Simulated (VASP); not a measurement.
Write the native input for VASP 6.6.1 that does the following.

- Task: single point
- Functional: PBEsol
- Potentials or basis: VASP PAW PBE potentials, release 64 (Na_pv, Al)
- Cutoff: 520 eV
- k mesh: 6 × 6 × 6
- Occupations: methfessel-paxton, width 0.15 eV
- Spin: no spin polarisation
- Dipole correction: no
- Further INCAR settings: ALGO = Fast; EDIFF = 1e-07; NBANDS = 20

The structure of Na3Al lies in POSCAR:

```
Na3Al
1.0
    0.0071759420      3.8113400409      3.7969678140
    3.8113400409      0.0071759420      3.7969678140
    3.8329903353      3.8329903353     -0.0144743524
Na Al
3 1
Direct
    0.2502213124      0.2502213124      0.2495586326
    0.7497786876      0.7497786876      0.7504413674
    0.5000000000      0.5000000000      0.5000000000
    0.0000000000      0.0000000000      0.0000000000
```

The cell comes from a database or a generator and needn't be the stable form of this composition.

The input as run:

INCAR

```
SYSTEM = Na3Al
PREC     = Accurate       ! precision mode
ENCUT    = 520            ! plane-wave cutoff, eV
EDIFF    = 1E-7           ! SCF threshold, eV
ISMEAR   = 1              ! smearing method
SIGMA    = 0.15           ! smearing width, eV
LREAL    = .False.        ! projectors in reciprocal space
LASPH    = .True.         ! aspherical terms in the spheres
NELM     = 100            ! most SCF steps
ALGO     = Fast           ! electronic algorithm
ISIF     = 2              ! what is computed and relaxed
LWAVE    = .False.        ! write WAVECAR
LCHARG   = .True.         ! write CHGCAR
GGA      = PS             ! functional
LELF     = .True.         ! ELF
LVHAR    = .True.       
NBANDS   = 20             ! bands
```

KPOINTS

```
regular mesh
0
Gamma
  6 6 6
  0 0 0
```

Potentials or basis: VASP PAW PBE potentials, release 64 (Na_pv, Al).

The run is started by

```bash
$ cat potpaw_PBE.64/Na_pv/POTCAR potpaw_PBE.64/Al/POTCAR > POTCAR
$ mpirun -np 1 vasp_std > vasp.out
```

It gave:

```json
{"Pressure": "0.0 GPa", "Band gap on the k mesh": "none (metal or under the smearing width)"}
```

Caveat: the PAW data sets were made with another functional, which shifts forces and pressure a little.

Run time: 62 s on 1 thread of Intel(R) Xeon(R) 6975P-C (Granite Rapids) (shared host), peak memory 0.3 GiB.
